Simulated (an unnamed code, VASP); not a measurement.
# TiO2 in two plane-wave programs, part 2 of 2

Wanted: the spread between two codes on one cell, functional and k mesh. The cell is taken from a series of runs on this material, whose earlier steps may have relaxed, scaled, displaced or heated it; both programs get it as it stands.

VASP 6.6.1 and the unnamed code.

So far: Set-up; the unnamed code: relaxation of cell and atoms, PBEsol.

**3. VASP: relaxation of cell and atoms, PBEsol**

Level of this step: PBEsol, no spin polarisation; plane waves and PAW (Ti_sv, O) (VASP).

The same cell, functional and mesh now go to VASP, with its own data sets.

Lines of VASP's logs that name or quote its potential files are left out.

INCAR

```
SYSTEM = TiO2
PREC = Accurate
ENCUT = 600
EDIFF = 1E-07
NELM = 120
ISMEAR = 0
SIGMA = 0.01
LREAL = .FALSE.
ALGO = Normal
GGA = PS
NBANDS = 45
LASPH = .TRUE.
LORBIT = 11
LWAVE = .FALSE.
LCHARG = .FALSE.
ISIF = 3
IBRION = 2
NSW = 80
EDIFFG = -0.005
GGA_COMPAT = .FALSE.
NELMIN = 4
EFERMI = MIDGAP
KPAR = 2
```

POSCAR

```
TiO2
1.0
    5.7039820000      0.0000000000      0.0000000000
   -2.8519910000      4.9397940000      0.0000000000
    0.0000000000      0.0000000000      6.2631520000
Ti O
3 6
Direct
    0.4952657635      0.0000000000      0.3333332801
    0.0000000020      0.4952655920      0.6666665602
    0.5047343087      0.5047342055      0.0000000000
    0.4252992865      0.2215134882      0.1734307263
    0.7784865628      0.2037858259      0.5067640064
    0.7962141507      0.5747006859      0.8400972865
    0.2215134648      0.4252993141      0.8265692737
    0.2037857983      0.7784865118      0.4932359936
    0.5747007369      0.7962141741      0.1599027135
```

KPOINTS

```
Automatic mesh
0
Gamma
6 6 4
0 0 0
```

The projector-augmented-wave data sets are Ti_sv and O (PBE family, release 64).

Run with:

```bash
> mpirun -np 2 vasp_std
```

Numbers of over 12 decimals in the logs are rounded to 6 here.

The program printed:

```text
[banner, memory and clock lines left out]
running    2 mpi-ranks, on    1 nodes
 distrk:  each k-point on    1 cores,    2 groups
 distr:  one band on    1 cores,    1 groups

 POSCAR found type information on POSCAR TiO
 POSCAR found :  2 types and       9 ions
|                                                                             |
|               ----> ADVICE to this user running VASP <----                  |
|                                                                             |
|     You enforced a specific xc type in the INCAR file but a different       |
|     [... a line on the potential file left out ...]
|     I HOPE YOU KNOW WHAT YOU ARE DOING!                                     |
|                                                                             |

 LDA part: xc-table for (Slater+PW92), standard interpolation
 POSCAR, INCAR and KPOINTS ok, starting setup
 FFT: planning ... GRIDC
 FFT: planning ... GRID_SOFT
 FFT: planning ... GRID
 WAVECAR not read
 entering main loop
       N       E                     dE             d eps       ncg     rms          rms(c)
DAV:   1     0.108654146579E+04    0.10865E+04   -0.39129E+04  2192   0.184E+03
DAV:   2     0.851554479856E+02   -0.10014E+04   -0.96921E+03  2513   0.535E+02
DAV:   3    -0.915064128767E+02   -0.17666E+03   -0.17467E+03  2936   0.214E+02
DAV:   4    -0.105569505924E+03   -0.14063E+02   -0.14045E+02  3584   0.595E+01
DAV:   5    -0.106406738002E+03   -0.83723E+00   -0.83700E+00  3168   0.108E+01    0.440E+01
DAV:   6    -0.838191750953E+02    0.22588E+02   -0.18334E+02  3389   0.101E+02    0.181E+01
DAV:   7    -0.833706154032E+02    0.44856E+00   -0.40025E+01  3123   0.381E+01    0.123E+01
DAV:   8    -0.833178827676E+02    0.52733E-01   -0.52823E+00  2839   0.188E+01    0.384E+00
DAV:   9    -0.831834514459E+02    0.13443E+00   -0.12074E+00  3080   0.832E+00    0.121E+00
DAV:  10    -0.832055095078E+02   -0.22058E-01   -0.13482E-01  2745   0.261E+00    0.496E-01
DAV:  11    -0.832043026974E+02    0.12068E-02   -0.12864E-02  2584   0.805E-01    0.118E-01
DAV:  12    -0.832054669948E+02   -0.11643E-02   -0.26700E-03  3241   0.234E-01    0.649E-02
DAV:  13    -0.832054606636E+02    0.63312E-05   -0.53431E-04  3048   0.151E-01    0.235E-02
DAV:  14    -0.832054806976E+02   -0.20034E-04   -0.13643E-04  3131   0.814E-02    0.187E-02
DAV:  15    -0.832054769247E+02    0.37729E-05   -0.16801E-05  3104   0.311E-02    0.366E-03
DAV:  16    -0.832054773719E+02   -0.44719E-06   -0.21675E-06  3000   0.126E-02    0.611E-03
DAV:  17    -0.832054771224E+02    0.24954E-06   -0.15231E-06  2816   0.104E-02    0.394E-04
DAV:  18    -0.832054771373E+02   -0.14921E-07   -0.15062E-07  1712   0.207E-03
   1 F= -.83205477E+02 E0= -.83205477E+02  d E =-.832055E+02
[...]
2 F= -.83205361E+02 E0= -.83205361E+02  d E =0.116552E-03
[...]
3 F= -.83205810E+02 E0= -.83205810E+02  d E =-.332985E-03
[...]
4 F= -.83205810E+02 E0= -.83205810E+02  d E =-.332749E-03
 curvature:  -0.23 expect dE=-0.259E-05 dE for cont linesearch -0.993E-08
 ZBRENT: accuracy reached
 trial: gam= 0.00236 g(F)=  0.100E-04 g(S)=  0.128E-05 ort = 0.790E-05 (trialstep = 0.891E+00)
 search vector abs. value=  0.113E-04
 bond charge predicted
       N       E                     dE             d eps       ncg     rms          rms(c)
DAV:   1    -0.832058205226E+02   -0.10706E-04   -0.23803E-03  2505   0.288E-01    0.189E-02
DAV:   2    -0.832058195154E+02    0.10071E-05   -0.59971E-05  2627   0.511E-02    0.943E-03
DAV:   3    -0.832058181670E+02    0.13485E-05   -0.78128E-06  2889   0.151E-02    0.330E-03
DAV:   4    -0.832058184216E+02   -0.25462E-06   -0.14173E-06  3150   0.502E-03    0.259E-03
DAV:   5    -0.832058184878E+02   -0.66155E-07   -0.14564E-07  1534   0.285E-03
   5 F= -.83205818E+02 E0= -.83205818E+02  d E =-.860125E-05
 ZBRENT: can't locate minimum, use default step
 trial-energy change:   -0.000009  1 .order   -0.000010   -0.000010   -0.000009
 step:   3.5634(harm= 12.2785)  dis= 0.00101  next Energy=   -83.205879 (dE=-0.695E-04)
 reached required accuracy - stopping structural energy minimisation
```

Parts of OUTCAR (step 3):

```text
ion  position               nearest neighbor table
   1  0.495  0.000  0.333-   4 1.81   8 1.81   9 1.81   5 1.81
   2  0.000  0.495  0.667-   5 1.81   7 1.81   8 1.81   6 1.81
   3  0.505  0.505  0.000-   6 1.81   9 1.81   4 1.81   7 1.81
   4  0.425  0.222  0.173-   1 1.81   3 1.81
   5  0.778  0.204  0.507-   2 1.81   1 1.81
   6  0.796  0.575  0.840-   3 1.81   2 1.81
   7  0.222  0.425  0.827-   2 1.81   3 1.81
   8  0.204  0.778  0.493-   1 1.81   2 1.81
   9  0.575  0.796  0.160-   3 1.81   1 1.81

  LATTYP: Found a hexagonal cell.
 ALAT       =     5.7039820000
 C/A-ratio  =     1.0980315155

 Subroutine GETGRP returns: Found  6 space group operations
 (whereof  2 operations were pure point group operations)

The static configuration has the point symmetry C_2 .
 The point group associated with its full space group is D_3 .

 Found     24 irreducible k-points:

   k-points           NKPTS =     24   k-points in BZ     NKDIM =     24   number of bands    NBANDS=     45

   dimension x,y,z NGX =    48 NGY =   48 NGZ =   50
   dimension x,y,z NGXF=    96 NGYF=   96 NGZF=  100

   ENCUT  =  600.0 eV  44.10 Ry    6.64 a.u.  11.39 11.39 12.51*2*pi/ulx,y,z

   NELECT =      72.0000    total number of electrons

 k-points in reciprocal lattice and weights: Automatic mesh
   0.00000000  0.00000000  0.00000000       0.007
   0.16666667  0.00000000  0.00000000       0.042
   0.33333333  0.00000000  0.00000000       0.042
   0.50000000  0.00000000  0.00000000       0.021
   0.16666667  0.16666667  0.00000000       0.042
   0.33333333  0.16666667  0.00000000       0.083
   0.33333333  0.33333333  0.00000000       0.014
   0.00000000  0.00000000  0.25000000       0.014
   0.16666667  0.00000000  0.25000000       0.042
[...]
0.33333333  0.16666667  0.50000000       0.083
   0.33333333  0.33333333  0.50000000       0.014

 average (electrostatic) potential at core
       1 -80.5796       2 -80.5796       3 -80.5796       4 -74.5853       5 -74.5853
       6 -74.5853       7 -74.5853       8 -74.5853       9 -74.5853

 E-fermi :   0.2071

 k-point     1 :       0.0000    0.0000    0.0000
  band No.  band energies     occupation
    ...
     32      -2.3846      2.00000
     33      -2.3846      2.00000
     34      -1.8063      2.00000
     35      -1.8063      2.00000
     36      -1.6848      2.00000
     37       1.9073      0.00000
     38       2.6046      0.00000
     39       2.6046      0.00000
     40       3.1942      0.00000
     41       3.2049      0.00000
    ...

 k-point     2 :       0.1667    0.0000    0.0000
  band No.  band energies     occupation
    ...
     32      -2.3810      2.00000
     33      -2.1842      2.00000
     34      -1.9134      2.00000
     35      -1.8861      2.00000
     36      -1.6945      2.00000
     37       2.0438      0.00000
     38       2.5820      0.00000
     39       2.5929      0.00000
     40       3.0846      0.00000
     41       3.2101      0.00000
    ...

 k-point     3 :       0.3333    0.0000    0.0000
  band No.  band energies     occupation
    ...
     32      -2.3781      2.00000
     33      -2.3672      2.00000
     34      -2.1835      2.00000
     35      -1.7885      2.00000
     36      -1.5869      2.00000
     37       2.2116      0.00000
     38       2.3937      0.00000
     39       2.6276      0.00000
     40       3.1181      0.00000
     41       3.5691      0.00000
    ...

  Total       -0.0175432     -0.0175432     -0.0040253      0.0000000     -0.0000000      0.0000000
  in kB       -0.1589595     -0.1589595     -0.0364737      0.0000000     -0.0000000      0.0000000
  external PRESSURE =      -0.1181309 kB  Pullay stress =       0.0000000 kB

  energy-cutoff  :      600.00
  volume of cell :      176.82
      direct lattice vectors                 reciprocal lattice vectors
     5.707559876 -0.000000000  0.000000000     0.175206222  0.101155345  0.000000000
    -2.853779938  4.942892533  0.000000000     0.000000000  0.202310690 -0.000000000
    -0.000000000  0.000000000  6.267606725    -0.000000000 -0.000000000  0.159550534

 POSITION                                       TOTAL-FORCE (eV/Angst)
 -----------------------------------------------------------------------------------
      2.82670     -0.00000      2.08920        -0.000526      0.000000      0.000000
     -1.41335      2.44800      4.17840         0.000263     -0.000456      0.000000
      1.44043      2.49490      0.00000         0.000263      0.000456      0.000000
      1.79456      1.09460      1.08706        -0.004685     -0.001673      0.000317
      3.86232      1.00684      3.17626         0.003791     -0.003221      0.000317
      2.90445      2.84145      5.26546         0.000893      0.004894      0.000317
      0.05067      2.10144      5.18055         0.000893     -0.004894     -0.000317
     -1.05922      3.84829      3.09135        -0.004685      0.001673     -0.000317
      1.00854      3.93606      1.00215         0.003791      0.003221     -0.000317
 -----------------------------------------------------------------------------------
    total drift:                               -0.000070     -0.000833      0.002615

  FREE ENERGIE OF THE ION-ELECTRON SYSTEM (eV)
  ---------------------------------------------------
  free  energy   TOTEN  =       -83.2058184878 eV

  energy  without entropy=      -83.2058184878  energy(sigma->0) =      -83.20581849

 reached required accuracy - stopping structural energy minimisation

 total charge
# of ion       s       p       d       tot
------------------------------------------
    1        2.262   6.305   1.986  10.554
    2        2.262   6.305   1.986  10.554
    3        2.262   6.305   1.986  10.554
    4        1.569   3.475   0.000   5.044
    5        1.569   3.475   0.000   5.044
    6        1.569   3.475   0.000   5.044
    7        1.569   3.475   0.000   5.044
    8        1.569   3.475   0.000   5.044
    9        1.569   3.475   0.000   5.044
--------------------------------------------------
tot         16.202  39.766   5.959  61.928

[... 3 further parts left out ...]
```

CONTCAR:

```
TiO2
   1.00000000000000
     5.7075598759782862   -0.0000000000000000    0.0000000000000000
    -2.8537799379891431    4.9428925327781714    0.0000000000000000
    -0.0000000000000000    0.0000000000000000    6.2676067248305625
  Ti              O
     3     6
Direct
     0.4952557447802422    0.0000000000000000    0.3333332800999997
     0.0000000019999991    0.4952555732802418    0.6666665601999995
     0.5047443274197612    0.5047442242197608    0.0000000000000000
     0.4251438158876500    0.2214502721200105    0.1734404445277611
     0.7785497788799539    0.2036935713676013    0.5067737246277609
     0.7963064052323963    0.5748561565123882    0.8401070047277607
     0.2214502487200009    0.4251438434876119    0.8265595554722388
     0.2036935437676394    0.7785497278799894    0.4932262753722391
     0.5748562075123527    0.7963064286323986    0.1598929952722394
```

This run has no spin polarisation, so a moment on Ti, if there is one, isn't seen.

**4. Differences**

Known differences besides the potentials themselves: fixed occupations in the unnamed code, narrow Gaussian smearing in VASP; the unnamed code makes its cores anew for this functional, VASP keeps those of its PBE data sets; the unnamed code adds a Pulay correction to the stress that steers its cell, VASP none. Total energies have different zeros and are not compared.

Both answers:

```tsv
quantity	unnamed code	VASP	difference
volume (Å³)	176.46	176.82	-0.21 %
edge a after relaxation, in the typed setting (Å)	5.704	5.708	-0.07 %
edge c after relaxation, in the typed setting (Å)	6.263	6.268	-0.07 %
```

**5. Outcome**

```json
{"difference in volume (relaxation of cell and atoms, PBEsol)": "-0.21 %"}
```

In words: The difference in volume is -0.21 % (relaxation of cell and atoms, PBEsol), within the 1.2 % picked in this series as the mark of a large difference, as far as the stopping tolerances let one tell. How closely two codes agree says nothing of how well the functional describes the real material.

[Lines on the potential files, build, host, timing and source positions are cut from VASP's logs without a mark.]

[Logs are printed without paths, hosts, clocks, repeated set-up lines and the standing remarks that a program may print on its own settings, such as how far it seeks lower states.]

[Hosts, paths, dates, database ids (printed as entryN), source tags and the programs' standing remarks are cut or masked in the printed files.]

[VASP runs that did not converge can be left out without a line of their own.]
